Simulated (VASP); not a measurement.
# NbW (Cmmm) in VASP: notebook, part 2 of 2

VASP 6.6.1.

## 3. Electric field gradients, r2SCAN (12.68 Å³/atom)

This run uses another cell than the first one, of 12.68 Å³/atom.

Input file POSCAR:

```
NbW
1.0
    1.4695319988     -2.0657270931      0.0000000000
    1.4695319988      2.0657270931      0.0000000000
    0.0000000000      0.0000000000      4.1780096748
Nb W
1 1
Direct
    0.0000000000      0.0000000000      0.0000000000
    0.5000000000      0.5000000000      0.5000000000
```

Input file INCAR.step1:

```
PREC = Accurate
ENCUT = 520
ISMEAR = -1
SIGMA = 0.05
LREAL = F
LASPH = T
NELM = 80
NBANDS = 20
GGA = PE
ALGO = Normal
EDIFF = 1E-4
LWAVE = T
LCHARG = F
```

Input file INCAR.step2:

```
PREC = Accurate
ENCUT = 520
EDIFF = 1E-8
ISMEAR = -1
SIGMA = 0.05
LREAL = F
LASPH = T
NELM = 80
ALGO = Normal
ISIF = 2
LWAVE = F
LCHARG = F
METAGGA = R2SCAN
LMIXTAU = T
LEFG = T
NBANDS = 20
ISTART = 1
```

Input file KPOINTS:

```
Automatic mesh
0
Gamma
  14 14 8
```

Potentials or basis: VASP PAW PBE potentials, release 64 (Nb_sv, W_sv).

Run with:

```sh
> cat potpaw_PBE.64/Nb_sv/POTCAR potpaw_PBE.64/W_sv/POTCAR > POTCAR
> cp INCAR.step1 INCAR
> mpirun -np 1 vasp_std > vasp.out
> cp INCAR.step2 INCAR
> mpirun -np 1 vasp_std > vasp.out
```

OUTCAR:

```text
PREC = Accurate
   ENCUT = 520
   EDIFF = 1E-8
   ISMEAR = -1
   LREAL = F
   LASPH = T
   NELM = 80
   ISIF = 2
   METAGGA = R2SCAN
   ISTART = 1

 ion  position               nearest neighbor table
   1  0.000  0.000  0.000-   2 2.55   2 2.55   2 2.55   2 2.55   2 2.94   2 2.94   2 2.94   2 2.94

   2  0.500  0.500  0.500-   1 2.55   1 2.55   1 2.55   1 2.55   1 2.94   1 2.94   1 2.94   1 2.94

  LATTYP: Found a base centered orthorhombic cell.
 ALAT       =     2.9390639976
 B/A-ratio  =     1.4057040573
 C/A-ratio  =     1.4215443006

  Lattice vectors:

 A1 = (   1.4695319988,  -2.0657270931,   0.0000000000)
 A2 = (   1.4695319988,   2.0657270931,   0.0000000000)
 A3 = (   0.0000000000,   0.0000000000,   4.1780096748)

Analysis of symmetry for initial positions (statically):
=====================================================================
 Subroutine PRICEL returns:
 Original cell was already a primitive cell.

 Routine SETGRP: Setting up the symmetry group for a
 base centered orthorhombic supercell.

 Subroutine GETGRP returns: Found  8 space group operations
 (whereof  8 operations were pure point group operations)
 out of a pool of  8 trial point group operations.

The static configuration has the point symmetry D_2h.

Analysis of symmetry for dynamics (positions and initial velocities):
=====================================================================
 Subroutine PRICEL returns:
 Original cell was already a primitive cell.

 Routine SETGRP: Setting up the symmetry group for a
 base centered orthorhombic supercell.

 Subroutine GETGRP returns: Found  8 space group operations
 (whereof  8 operations were pure point group operations)
 out of a pool of  8 trial point group operations.

The dynamic configuration has the point symmetry D_2h.

 Subroutine INISYM returns: Found  8 space group operations
 (whereof  8 operations are pure point group operations),
 and found     1 'primitive' translations

----------------------------------------------------------------------------------------

                                     Primitive cell

  volume of cell :      25.3660

  direct lattice vectors                    reciprocal lattice vectors
     1.469531999 -2.065727093  0.000000000     0.340244377 -0.242045526  0.000000000
     1.469531999  2.065727093  0.000000000     0.340244377  0.242045526  0.000000000
     0.000000000  0.000000000  4.178009675     0.000000000  0.000000000  0.239348417

  length of vectors
     2.535104084  2.535104084  4.178009675     0.417555114  0.417555114  0.239348417

  position of ions in fractional coordinates (direct lattice)
     0.000000000  0.000000000  0.000000000
     0.500000000  0.500000000  0.500000000

  ion indices of the primitive-cell ions
   primitive index   ion index
                 1           1
                 2           2

----------------------------------------------------------------------------------------

 KPOINTS: Automatic mesh

Automatic generation of k-mesh.
[... 72 lines left out ...]
   ISIF   =      2    stress and relaxation
   ISYM   =      2    0-nonsym 1-usesym 2-fastsym
   POTIM  = 0.5000    time-step for ionic-motion
   TEBEG  =    0.0;   TEEND  =   0.0 temperature during run
   PSTRESS=    0.0 pullay stress
   NELECT =      27.0000    total number of electrons
   NUPDOWN=      -1.0000    fix difference up-down
   EMIN   =  10.00;   EMAX   =-10.00  energy-range for DOS
   EFERMI =   0.00;   METHOD = LEGACY
   ISMEAR =    -1;   SIGMA  =   0.05  broadening in eV -4-tet -1-fermi 0-gaus
   EFERMI_NEDOS =   21; number of points for ismear=-14 and -15
   IALGO  =     38    algorithm
   IMIX   =      4    mixing-type and parameters
     AMIX     =   0.40;   BMIX     =  1.00
     AMIX_MAG =   1.60;   BMIX_MAG =  1.00
  volume/ion in A,a.u.               =      12.68        85.59
  Fermi-wavevector in a.u.,A,eV,Ry     =   1.671523  3.158720 38.014516  2.793988
  Thomas-Fermi vector in A             =   2.756830
   LORBIT       =      0    0 simple, 1 ext, 2 COOP (PROOUT), +10 PAW based schemes
   METAGGA = R2SCAN    functional components
   LHFCALC =     F    Hartree Fock is set to
   AEXX    =    0.0000 exact exchange contribution
   IVDW    =     0    specifies the selected vdW correction
   LEPSILON=     F    determine dielectric tensor
   LRPA    =     F    only Hartree local field effects (RPA)
 non-spin polarized calculation
  energy-cutoff  :      520.00
  volume of cell :       25.37
 maximum number of plane-waves:       710
   NGX =  9   NGY =  9   NGZ = 15

 number of electron      26.9999998 magnetization

 Free energy of the ion-electron system (eV)
  ---------------------------------------------------
  ext. energy  EPLUGINS =         0.00000000
  ---------------------------------------------------
  free energy    TOTEN  =       -73.87052419 eV

  energy without entropy =      -73.86416688  energy(sigma->0) =      -73.86734553

 E-fermi :  15.6435     XC(G=0): -16.1270

 val. band max:       15.6389311520   @ k =   0.3571   0.2143   0.5000
 cond. band min:      15.6467365177   @ k =   0.2857   0.0714   0.2500
 fundamental gap:      0.0078053657
 Fermi energy:        15.6434688991

 k-point     1 :       0.0000    0.0000    0.0000
  band No.  band energies     occupation
      1     -59.5069      2.00000
      2     -40.4191      2.00000
      3     -23.7198      2.00000
      4     -22.4695      2.00000
      5     -22.0025      2.00000
      6     -15.6312      2.00000
[... 541 lines left out ...]
     19      22.0267      0.00000
     20      28.6527      0.00000

 [... further k-points ...]

------------------------ aborting loop because EDIFF is reached ----------------------------------------

  FORCE on cell =-STRESS in cart. coord.  units (eV):
  Direction    XX          YY          ZZ          XY          YZ          ZX
  --------------------------------------------------------------------------------------
  -------------------------------------------------------------------------------------
  Total       18.5522483     19.1994899     18.7998615     -0.0000000      0.0000000      0.0000000
  in kB     1171.8059547   1212.6873404   1187.4458187     -0.0000000      0.0000000      0.0000000
  external PRESSURE =    1190.6463713 kB  Pullay stress =       0.0000000 kB

 VOLUME and BASIS-vectors are now :
 -----------------------------------------------------------------------------
  energy-cutoff  :      520.00
  volume of cell :       25.37
      direct lattice vectors                 reciprocal lattice vectors
     1.469531999 -2.065727093  0.000000000     0.340244377 -0.242045526  0.000000000
     1.469531999  2.065727093  0.000000000     0.340244377  0.242045526  0.000000000
     0.000000000  0.000000000  4.178009675     0.000000000  0.000000000  0.239348417

 POSITION                                       TOTAL-FORCE (eV/Angst)
 -----------------------------------------------------------------------------------
      0.00000      0.00000      0.00000         0.000000      0.000000      0.000000
      1.46953      0.00000      2.08900         0.000000      0.000000      0.000000
 -----------------------------------------------------------------------------------
    total drift:                                0.000000      0.000000      0.000000

  FREE ENERGIE OF THE ION-ELECTRON SYSTEM (eV)
  ---------------------------------------------------
  free  energy   TOTEN  =       -73.8705241851 eV

  energy  without entropy=      -73.8641668820  energy(sigma->0) =      -73.86734553

 Electric field gradients (V/A^2)
---------------------------------------------------------------------
 ion       V_xx      V_yy      V_zz      V_xy      V_xz      V_yz
---------------------------------------------------------------------
   1      11.950    61.735   -73.685     0.000    -0.000    -0.000
   2       4.768  -149.368   144.601     0.000    -0.000    -0.000
---------------------------------------------------------------------

 Electric field gradients after diagonalization (V/A^2)
 (convention: |V_zz| > |V_xx| > |V_yy|)
----------------------------------------------------------------------
 ion       V_xx      V_yy      V_zz     asymmetry (V_yy - V_xx)/ V_zz
----------------------------------------------------------------------
   1      61.735    11.950   -73.685       0.676
   2     144.601     4.768  -149.368       0.936
----------------------------------------------------------------------

           NMR quadrupolar parameters

 Cq : quadrupolar parameter    Cq=e*Q*V_zz/h
 eta: asymmetry parameters     (V_yy - V_xx)/ V_zz
 Q  : nuclear electric quadrupole moment in mb (millibarn)
----------------------------------------------------------------------
 ion       Cq(MHz)       eta       Q (mb)
----------------------------------------------------------------------
   1      -0.178       0.676       1.000
   2      -0.361       0.936       1.000
----------------------------------------------------------------------
```

OUTCAR.step1:

```text
PREC = Accurate
   ENCUT = 520
   ISMEAR = -1
   LREAL = F
   LASPH = T
   NELM = 80
[... 773 lines left out ...]
 -----------------------------------------------------------------------------------
      0.00000      0.00000      0.00000         0.000000      0.000000      0.000000
      1.46953      0.00000      2.08900        -0.000000     -0.000000      0.000000
 -----------------------------------------------------------------------------------
    total drift:                                0.000000      0.000000      0.000000

  FREE ENERGIE OF THE ION-ELECTRON SYSTEM (eV)
  ---------------------------------------------------
  free  energy   TOTEN  =       -20.7321944807 eV

  energy  without entropy=      -20.7255892018  energy(sigma->0) =      -20.72889184
```

OSZICAR.step1:

```text
N       E                     dE             d eps       ncg     rms          rms(c)
DAV:   1     0.312818441401E+03    0.31282E+03   -0.15657E+04 11408   0.156E+03
DAV:   2    -0.713512202516E+01   -0.31995E+03   -0.31182E+03 12220   0.550E+02
DAV:   3    -0.206601374359E+02   -0.13525E+02   -0.12872E+02 15936   0.103E+02
DAV:   4    -0.213381638619E+02   -0.67803E+00   -0.67459E+00 16252   0.190E+01
DAV:   5    -0.213571451854E+02   -0.18981E-01   -0.18974E-01 15876   0.272E+00    0.337E+01
DAV:   6    -0.208483182263E+02    0.50883E+00   -0.10261E+00 14496   0.929E+00    0.153E+01
DAV:   7    -0.207738037117E+02    0.74515E-01   -0.96721E-01 18736   0.842E+00    0.323E+00
DAV:   8    -0.207298571178E+02    0.43947E-01   -0.24410E-01 15284   0.330E+00    0.113E+00
DAV:   9    -0.207326044197E+02   -0.27473E-02   -0.30623E-02 12592   0.173E+00    0.220E-01
DAV:  10    -0.207321816476E+02    0.42277E-03   -0.16006E-03 14336   0.436E-01    0.571E-02
DAV:  11    -0.207321944807E+02   -0.12833E-04   -0.27788E-04 12720   0.189E-01
   1 F= -.20732194E+02 E0= -.20728892E+02  d E =-.660528E-02
```

Run time: 14 min. Hardware: 1 thread of Intel Xeon 8259CL, shared host; peak memory 0.27 GiB.

Results:

```
Free energy                             : -73.8705 eV
Pressure                                : 119.1 GPa
Band gap on the k mesh                  : zero (an odd number of electrons rules out a gap without spin polarisation)
Largest electric field gradient by atom : Nb -73.7; W -149.4 V/Å²
```

Electric field gradients, principal values (V/Å²):
| atom | least | middle | greatest (by size) |
| --- | --- | --- | --- |
| 1 Nb | 11.950 | 61.735 | -73.685 |
| 2 W | 4.768 | 144.601 | -149.368 |

Caveat: the cell stands under pressure; without QUAD_EFG the Cq values of the log hold for a quadrupole moment of 1 mb, not for the nuclei; the PAW data sets were made with another functional, which shifts forces and pressure a little; spin-orbit coupling is left out, which moves the levels of the heavy elements.

## 4. Electric field gradients, r2SCAN (14.37 Å³/atom)

This run uses another cell than the first one, of 14.37 Å³/atom.

Input file POSCAR:

```
NbW
1.0
    1.5321393544     -2.1537345069      0.0000000000
    1.5321393544      2.1537345069      0.0000000000
    0.0000000000      0.0000000000      4.3560079339
Nb W
1 1
Direct
    0.0000000000      0.0000000000      0.0000000000
    0.5000000000      0.5000000000      0.5000000000
```

Input file INCAR.step1:

```
ALGO = Normal
EDIFF = 1E-4
ENCUT = 520
GGA = PE
ISMEAR = -1
LASPH = T
LCHARG = F
LREAL = F
LWAVE = T
NBANDS = 20
NELM = 80
PREC = Accurate
SIGMA = 0.05
```

Input file INCAR.step2:

```
ALGO = Normal
EDIFF = 1E-8
ENCUT = 520
ISIF = 2
ISMEAR = -1
ISTART = 1
LASPH = T
LCHARG = F
LEFG = T
LMIXTAU = T
LREAL = F
LWAVE = F
METAGGA = R2SCAN
NBANDS = 20
NELM = 80
PREC = Accurate
SIGMA = 0.05
```

Input file KPOINTS:

```
k-points
0
Gamma
  14 14 8
```

Potentials or basis: VASP PAW PBE potentials, release 64 (Nb_sv, W_sv).

Run with:

```sh
> cat potpaw_PBE.64/Nb_sv/POTCAR potpaw_PBE.64/W_sv/POTCAR > POTCAR
> cp INCAR.step1 INCAR
> mpirun -np 1 vasp_std > vasp.out
> cp INCAR.step2 INCAR
> mpirun -np 1 vasp_std > vasp.out
```

OUTCAR:

```text
EDIFF = 1E-8
   ENCUT = 520
   ISIF = 2
   ISMEAR = -1
   ISTART = 1
   LASPH = T
   LREAL = F
   METAGGA = R2SCAN
   NELM = 80
   PREC = Accurate

 ion  position               nearest neighbor table
   1  0.000  0.000  0.000-   2 2.66   2 2.66   2 2.66   2 2.66   2 3.06   2 3.06   2 3.06   2 3.06

   2  0.500  0.500  0.500-   1 2.66   1 2.66   1 2.66   1 2.66   1 3.06   1 3.06   1 3.06   1 3.06

  LATTYP: Found a base centered orthorhombic cell.
 ALAT       =     3.0642787088
 B/A-ratio  =     1.4057040573
 C/A-ratio  =     1.4215443006

  Lattice vectors:

 A1 = (   1.5321393544,  -2.1537345069,   0.0000000000)
 A2 = (   1.5321393544,   2.1537345069,   0.0000000000)
 A3 = (   0.0000000000,   0.0000000000,   4.3560079339)

Analysis of symmetry for initial positions (statically):
=====================================================================
 Subroutine PRICEL returns:
 Original cell was already a primitive cell.

[... 744 lines left out ...]
     1.532139354 -2.153734507  0.000000000     0.326341072 -0.232154891  0.000000000
     1.532139354  2.153734507  0.000000000     0.326341072  0.232154891  0.000000000
     0.000000000  0.000000000  4.356007934     0.000000000  0.000000000  0.229567993

 POSITION                                       TOTAL-FORCE (eV/Angst)
 -----------------------------------------------------------------------------------
      0.00000      0.00000      0.00000        -0.000000      0.000000      0.000000
      1.53214      0.00000      2.17800         0.000000     -0.000000      0.000000
 -----------------------------------------------------------------------------------
    total drift:                                0.000000      0.000000      0.000000

  FREE ENERGIE OF THE ION-ELECTRON SYSTEM (eV)
  ---------------------------------------------------
  free  energy   TOTEN  =       -75.6051484529 eV

  energy  without entropy=      -75.5967006761  energy(sigma->0) =      -75.60092456

 Electric field gradients (V/A^2)
---------------------------------------------------------------------
 ion       V_xx      V_yy      V_zz      V_xy      V_xz      V_yz
---------------------------------------------------------------------
   1       2.777    56.926   -59.703     0.000     0.000    -0.000
   2       0.031  -123.953   123.922    -0.000     0.000     0.000
---------------------------------------------------------------------

 Electric field gradients after diagonalization (V/A^2)
 (convention: |V_zz| > |V_xx| > |V_yy|)
----------------------------------------------------------------------
 ion       V_xx      V_yy      V_zz     asymmetry (V_yy - V_xx)/ V_zz
----------------------------------------------------------------------
   1      56.926     2.777   -59.703       0.907
   2     123.922     0.031  -123.953       0.999
----------------------------------------------------------------------

           NMR quadrupolar parameters

 Cq : quadrupolar parameter    Cq=e*Q*V_zz/h
 eta: asymmetry parameters     (V_yy - V_xx)/ V_zz
 Q  : nuclear electric quadrupole moment in mb (millibarn)
----------------------------------------------------------------------
 ion       Cq(MHz)       eta       Q (mb)
----------------------------------------------------------------------
   1      -0.144       0.907       1.000
   2      -0.300       0.999       1.000
----------------------------------------------------------------------
```

OSZICAR.step1:

```text
N       E                     dE             d eps       ncg     rms          rms(c)
DAV:   1     0.308624517476E+03    0.30862E+03   -0.15670E+04 11400   0.152E+03
DAV:   2    -0.923944749153E+01   -0.31786E+03   -0.31051E+03 12308   0.540E+02
DAV:   3    -0.226666791309E+02   -0.13427E+02   -0.12803E+02 16576   0.100E+02
DAV:   4    -0.232952605128E+02   -0.62858E+00   -0.62509E+00 16088   0.180E+01
DAV:   5    -0.233124418016E+02   -0.17181E-01   -0.17174E-01 16136   0.259E+00    0.268E+01
DAV:   6    -0.226689870627E+02    0.64345E+00   -0.14194E+00 13064   0.104E+01    0.110E+01
DAV:   7    -0.225942593948E+02    0.74728E-01   -0.13547E+00 17892   0.871E+00    0.321E+00
DAV:   8    -0.225170422438E+02    0.77217E-01   -0.41018E-01 15624   0.385E+00    0.105E+00
DAV:   9    -0.225195812964E+02   -0.25391E-02   -0.30237E-02 12560   0.165E+00    0.233E-01
DAV:  10    -0.225191850332E+02    0.39626E-03   -0.13476E-03 15044   0.370E-01    0.815E-02
DAV:  11    -0.225191796759E+02    0.53573E-05   -0.42704E-04 13700   0.225E-01
   1 F= -.22519180E+02 E0= -.22514922E+02  d E =-.851588E-02
```

It took 8.2 min on 1 thread of Intel Xeon 8259CL, shared host; peak memory 0.28 GiB.

Results:

```
Free energy                             : -75.6051 eV
Pressure                                : 51.3 GPa
Band gap on the k mesh                  : zero (an odd number of electrons rules out a gap without spin polarisation)
Largest electric field gradient by atom : Nb -59.7; W -124.0 V/Å²
```

Stress tensor (GPa, compression positive):
```
50.46  0.00  0.00
 0.00 52.16  0.00
 0.00  0.00 51.22
```

Levels at points of the mesh, in eV from the Fermi level:
| k point | band 11 | band 12 | band 13 | band 14 | band 15 | band 16 | band 17 | band 18 |
| --- | --- | --- | --- | --- | --- | --- | --- | --- |
| (0.00, 0.00, 0.00) | -3.27 | -0.35 | -0.31 | -0.23 | 2.57 | 3.54 | 3.65 | 4.22 |
| (0.50, 0.00, 0.00) | -2.81 | -2.52 | -1.07 | -1.07 | 2.92 | 3.73 | 4.50 | 5.42 |
| (0.50, 0.50, 0.00) | -5.73 | -3.14 | 2.66 | 3.76 | 4.82 | 7.00 | 7.14 | 7.18 |
| (0.00, 0.00, 0.50) | -2.49 | -1.51 | -1.20 | -0.71 | 2.59 | 2.78 | 3.36 | 3.54 |
| (0.50, 0.00, 0.50) | -3.39 | -2.88 | 2.10 | 3.21 | 3.77 | 3.79 | 4.81 | 5.15 |
| (0.50, 0.50, 0.50) | -3.27 | -3.02 | -0.04 | 0.60 | 0.88 | 2.07 | 7.47 | 8.11 |

Electric field gradients, principal values (V/Å²):
| atom | least | middle | greatest (by size) |
| --- | --- | --- | --- |
| 1 Nb | 2.777 | 56.926 | -59.703 |
| 2 W | 0.031 | 123.922 | -123.953 |

Caveat: the cell stands under pressure; without QUAD_EFG the Cq values of the log hold for a quadrupole moment of 1 mb, not for the nuclei; the PAW data sets were made with another functional, which shifts forces and pressure a little; spin-orbit coupling is left out, which moves the levels of the heavy elements.
